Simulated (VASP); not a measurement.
# NiAgO2 (P6_3/mmc) in VASP: single point with PBEsol

Aim: the single point of NiAgO2 with PBEsol.

Program: VASP 6.6.1. These are calculated values, not measurements. Logs are shortened: lines on timing, memory, paths and dates and some standing lists are left out, and cuts for length are marked.

**1. The cell of the first run**

It takes space group P6_3/mmc (No. 194, hexagonal). The conventional cell has a = 2.826 Å, b = 2.826 Å, c = 12.074 Å, α = 90.00°, β = 90.00°, γ = 120.00°. Within 2.5 Å of Ni (site symmetry -3m) lie 6 O at 1.90 Å. Ag (site symmetry -6m2) has 2 O at 2.05 Å within 2.7 Å. O (site symmetry 3m) has 3 Ni at 1.90 Å and 1 Ag at 2.05 Å and 3 O at 2.54 Å within 2.6 Å.

**2. Single point, PBEsol, collinear spin, ferromagnetic start (10.44 Å³/atom)**

Input file INCAR:

```
PREC     = Accurate       # precision mode
ENCUT    = 520            # plane-wave cutoff, eV
EDIFF    = 1E-6           # SCF threshold, eV
ISMEAR   = 0              # smearing method
SIGMA    = 0.1            # smearing width, eV
LREAL    = False          # projectors in reciprocal space
LASPH    = True           # aspherical terms in the spheres
NELM     = 150            # most SCF steps
ALGO     = Normal         # electronic algorithm
ISIF     = 2              # what is computed and relaxed
LWAVE    = False          # write WAVECAR
LCHARG   = True           # write CHGCAR
ISPIN    = 2              # spin polarisation
MAGMOM   = 0.66 0.66 0 0 0 0 0 0 # initial moments
LORBIT   = 11             # projections on sites
LMAXMIX  = 4              # l up to which the mixer works
GGA      = PS             # functional
LELF     = True           # ELF
LVHAR    = True         
NBANDS   = 47             # bands
```

Input file KPOINTS:

```
Automatic mesh
0
Gamma
  12 12 4
```

Input file POSCAR:

```
NiAgO2
1.0
    2.8255998422      0.0000000000      0.0000000000
   -1.4127999211      2.4470412443      0.0000000000
    0.0000000000      0.0000000000     12.0742105863
Ni Ag O
2 2 4
Direct
    0.0000000000      0.0000000000      0.5000000000
    0.0000000000      0.0000000000      0.0000000000
    0.6666666667      0.3333333333      0.7500000000
    0.3333333333      0.6666666667      0.2500000000
    0.3333333333      0.6666666667      0.4194205427
    0.6666666667      0.3333333333      0.9194205427
    0.6666666667      0.3333333333      0.5805794573
    0.3333333333      0.6666666667      0.0805794573
```

Potentials or basis: VASP PAW PBE potentials, release 64 (Ni, Ag, O).

The run is started by

```bash
cat potpaw_PBE.64/Ni/POTCAR potpaw_PBE.64/Ag/POTCAR potpaw_PBE.64/O/POTCAR > POTCAR
mpirun -np 1 vasp_std > vasp.out
```

OUTCAR:

```text
PREC = Accurate
   ENCUT = 520
   EDIFF = 1E-6
   ISMEAR = 0
   LREAL = False
   LASPH = True
   NELM = 150
   ISIF = 2
   ISPIN = 2
   LORBIT = 11
   GGA = PS

 ion  position               nearest neighbor table
   1  0.000  0.000  0.500-   5 1.90   7 1.90   7 1.90   5 1.90   7 1.90   5 1.90
   2  0.000  0.000  0.000-   6 1.90   8 1.90   6 1.90   8 1.90   6 1.90   8 1.90
   3  0.667  0.333  0.750-   6 2.05   7 2.05
   4  0.333  0.667  0.250-   5 2.05   8 2.05
   5  0.333  0.667  0.419-   1 1.90   1 1.90   1 1.90   4 2.05
   6  0.667  0.333  0.919-   2 1.90   2 1.90   2 1.90   3 2.05
   7  0.667  0.333  0.581-   1 1.90   1 1.90   1 1.90   3 2.05
   8  0.333  0.667  0.081-   2 1.90   2 1.90   2 1.90   4 2.05

  LATTYP: Found a hexagonal cell.
 ALAT       =     2.8255998422
 C/A-ratio  =     4.2731495118

  Lattice vectors:

 A1 = (   2.8255998422,   0.0000000000,   0.0000000000)
 A2 = (  -1.4127999211,   2.4470412443,   0.0000000000)
 A3 = (   0.0000000000,   0.0000000000,  12.0742105863)

Analysis of symmetry for initial positions (statically):
=====================================================================
 Subroutine PRICEL returns:
 Original cell was already a primitive cell.

 Routine SETGRP: Setting up the symmetry group for a
 hexagonal supercell.

 Subroutine GETGRP returns: Found 24 space group operations
 (whereof 12 operations were pure point group operations)
 out of a pool of 24 trial point group operations.

The static configuration has the point symmetry D_3d.
 The point group associated with its full space group is D_6h.

Analysis of symmetry for dynamics (positions and initial velocities):
=====================================================================
 Subroutine PRICEL returns:
 Original cell was already a primitive cell.

 Routine SETGRP: Setting up the symmetry group for a
 hexagonal supercell.

 Subroutine GETGRP returns: Found 24 space group operations
 (whereof 12 operations were pure point group operations)
 out of a pool of 24 trial point group operations.

The dynamic configuration has the point symmetry D_3d.
 The point group associated with its full space group is D_6h.

Analysis of structural, dynamic, and magnetic symmetry:
=====================================================================
 Subroutine PRICEL returns:
 Original cell was already a primitive cell.

 Routine SETGRP: Setting up the symmetry group for a
 hexagonal supercell.

 Subroutine GETGRP returns: Found 24 space group operations
 (whereof 12 operations were pure point group operations)
[... 160 lines left out ...]
  free energy    TOTEN  =       -44.51402691 eV

  energy without entropy =      -44.48811659  energy(sigma->0) =      -44.50107175

 E-fermi :   7.7292     XC(G=0): -12.5874

 val. band max:        7.7288815342   @ k =   0.4167   0.1667   0.0000
 cond. band min:       7.7315832785   @ k =   0.0833   0.0833   0.2500
 fundamental gap:      0.0027017443
 Fermi energy:         7.7291617097

 spin component 1

 k-point     1 :       0.0000    0.0000    0.0000
  band No.  band energies     occupation
      1     -13.3890      1.00000
      2     -13.2720      1.00000
      3     -11.6887      1.00000
      4     -11.4879      1.00000
      5      -1.2755      1.00000
      6      -0.0879      1.00000
[... 1141 lines left out ...]
     44      19.3843      0.00000
     45      20.1040      0.00000

 [... further k-points ...]

 spin component 2

 k-point     1 :       0.0000    0.0000    0.0000
  band No.  band energies     occupation
      1     -13.2854      1.00000
      2     -13.1666      1.00000
      3     -11.5821      1.00000
      4     -11.3780      1.00000
      5      -1.1863      1.00000
      6       0.0244      1.00000
[... 1141 lines left out ...]
     44      19.4736      0.00000
     45      20.1973      0.00000

 [... further k-points ...]

 [bands above 45 left out]

------------------------ aborting loop because EDIFF is reached ----------------------------------------

  FORCE on cell =-STRESS in cart. coord.  units (eV):
  Direction    XX          YY          ZZ          XY          YZ          ZX
  --------------------------------------------------------------------------------------
  -------------------------------------------------------------------------------------
  Total        6.0553550      6.0553550      5.8973024      0.0000000      0.0000000      0.0000000
  in kB      116.2089286    116.2089286    113.1757249      0.0000000      0.0000000      0.0000000
  external PRESSURE =     115.1978607 kB  Pullay stress =       0.0000000 kB

 VOLUME and BASIS-vectors are now :
 -----------------------------------------------------------------------------
  energy-cutoff  :      520.00
  volume of cell :       83.49
      direct lattice vectors                 reciprocal lattice vectors
     2.825599842  0.000000000  0.000000000     0.353907155  0.204328391  0.000000000
    -1.412799921  2.447041244  0.000000000     0.000000000  0.408656782  0.000000000
     0.000000000  0.000000000 12.074210586     0.000000000  0.000000000  0.082821149

 POSITION                                       TOTAL-FORCE (eV/Angst)
 -----------------------------------------------------------------------------------
      0.00000      0.00000      6.03711         0.000000      0.000000      0.000000
      0.00000      0.00000      0.00000         0.000000      0.000000      0.000000
      1.41280      0.81568      9.05566         0.000000     -0.000000     -0.000000
     -0.00000      1.63136      3.01855        -0.000000     -0.000000     -0.000000
     -0.00000      1.63136      5.06417         0.000000     -0.000000     -0.064675
      1.41280      0.81568     11.10128         0.000000     -0.000000     -0.064675
      1.41280      0.81568      7.01004        -0.000000     -0.000000      0.064675
     -0.00000      1.63136      0.97293        -0.000000      0.000000      0.064675
 -----------------------------------------------------------------------------------
    total drift:                               -0.000000      0.000000      0.000000

  FREE ENERGIE OF THE ION-ELECTRON SYSTEM (eV)
  ---------------------------------------------------
  free  energy   TOTEN  =       -44.5140269139 eV

  energy  without entropy=      -44.4881165934  energy(sigma->0) =      -44.50107175

 total charge

# of ion       s       p       d       tot
------------------------------------------
    1        0.470   0.723   8.309   9.502
    2        0.470   0.723   8.309   9.502
    3        0.439   0.346   9.151   9.936
    4        0.439   0.346   9.151   9.936
    5        1.574   3.392   0.000   4.966
    6        1.574   3.392   0.000   4.966
    7        1.574   3.392   0.000   4.966
    8        1.574   3.392   0.000   4.966
--------------------------------------------------
tot          8.113  15.709  34.920  58.742

 magnetization (x)

# of ion       s       p       d       tot
------------------------------------------
    1       -0.001   0.001   0.474   0.473
    2       -0.001   0.001   0.474   0.473
    3        0.003   0.009  -0.002   0.011
    4        0.003   0.009  -0.002   0.011
    5        0.010   0.048   0.000   0.057
    6        0.010   0.048   0.000   0.057
    7        0.010   0.048   0.000   0.057
    8        0.010   0.048   0.000   0.057
--------------------------------------------------
tot          0.044   0.211   0.943   1.198
```

OSZICAR:

```text
N       E                     dE             d eps       ncg     rms          rms(c)
DAV:   1     0.677914791228E+03    0.67791E+03   -0.30819E+04 10740   0.164E+03
DAV:   2     0.246116125509E+02   -0.65330E+03   -0.59277E+03 11282   0.426E+02
DAV:   3    -0.533540380455E+02   -0.77966E+02   -0.74249E+02 11758   0.156E+02
DAV:   4    -0.557635516562E+02   -0.24095E+01   -0.23912E+01 12707   0.283E+01
DAV:   5    -0.558082035105E+02   -0.44652E-01   -0.44633E-01 13386   0.400E+00    0.392E+01
DAV:   6    -0.643704202769E+02   -0.85622E+01   -0.11939E+02 14529   0.138E+02    0.605E+01
DAV:   7    -0.465115506712E+02    0.17859E+02   -0.23214E+01 14778   0.948E+01    0.209E+01
DAV:   8    -0.448684067921E+02    0.16431E+01   -0.96064E+00 15518   0.564E+01    0.114E+01
DAV:   9    -0.445669444599E+02    0.30146E+00   -0.26856E+00 13576   0.148E+01    0.342E+00
DAV:  10    -0.445063566832E+02    0.60588E-01   -0.35423E-01 16274   0.625E+00    0.107E+00
DAV:  11    -0.445118089766E+02   -0.54523E-02   -0.50473E-02 11958   0.157E+00    0.861E-01
DAV:  12    -0.445137885386E+02   -0.19796E-02   -0.33764E-03 12576   0.426E-01    0.635E-01
DAV:  13    -0.445139888635E+02   -0.20032E-03   -0.14772E-03 14512   0.350E-01    0.241E-01
DAV:  14    -0.445139989999E+02   -0.10136E-04   -0.10210E-03 14674   0.296E-01    0.935E-02
DAV:  15    -0.445140303112E+02   -0.31311E-04   -0.17386E-04 14079   0.126E-01    0.471E-02
DAV:  16    -0.445140267718E+02    0.35394E-05   -0.36554E-05 13402   0.418E-02    0.195E-02
DAV:  17    -0.445140269139E+02   -0.14212E-06   -0.93960E-06 14270   0.280E-02
   1 F= -.44514027E+02 E0= -.44501072E+02  d E =-.259103E-01  mag=     1.2800
```

stdout:

```text
POSCAR found type information on POSCAR NiAgO
 POSCAR found :  3 types and       8 ions
 scaLAPACK will be used
 -----------------------------------------------------------------------------
|                                                                             |
|                                                                             |
|     You enforced a specific xc type in the INCAR file but a different       |
|     I HOPE YOU KNOW WHAT YOU ARE DOING!                                     |
|                                                                             |
 -----------------------------------------------------------------------------

 LDA part: xc-table for (Slater+PW92), standard interpolation
 POSCAR, INCAR and KPOINTS ok, starting setup
 FFT: planning ... GRIDC
 FFT: planning ... GRID_SOFT
 FFT: planning ... GRID
 WAVECAR not read
 entering main loop
```

Run time: 12 min. Hardware: 1 thread of Intel Xeon 8481C, shared host; peak memory 0.48 GiB.

Results:

| Quantity | Value |
| --- | --- |
| Free energy | -44.5140 eV |
| Pressure | 11.5 GPa |
| Largest force | 0.065 eV/Å |
| Net moment | 1.28 μB per cell |
| Site moments | Ni +0.47; Ag +0.01; O +0.06 μB |
| Valence electrons inside the program's atomic spheres | Ni 9.50; Ag 9.94; O 4.97 |

Forces on the atoms (eV/Å):
```
Ni   0.000  0.000  0.000
Ni   0.000  0.000  0.000
Ag   0.000  0.000  0.000
Ag   0.000  0.000  0.000
O    0.000  0.000 -0.065
O    0.000  0.000 -0.065
O    0.000  0.000  0.065
O    0.000  0.000  0.065
```

Stress tensor (GPa, compression positive):
```
11.62  0.00  0.00
 0.00 11.62  0.00
 0.00  0.00 11.32
```

Caveat: the cell stands under pressure; the PAW data sets were made with another functional, which shifts forces and pressure a little; semilocal functionals often make such compounds metallic where correlation or magnetic order opens a gap, which also shifts bond lengths. With open d or f shells a metallic result of PBEsol can be an artefact of self-interaction; +U or a hybrid may open a gap.
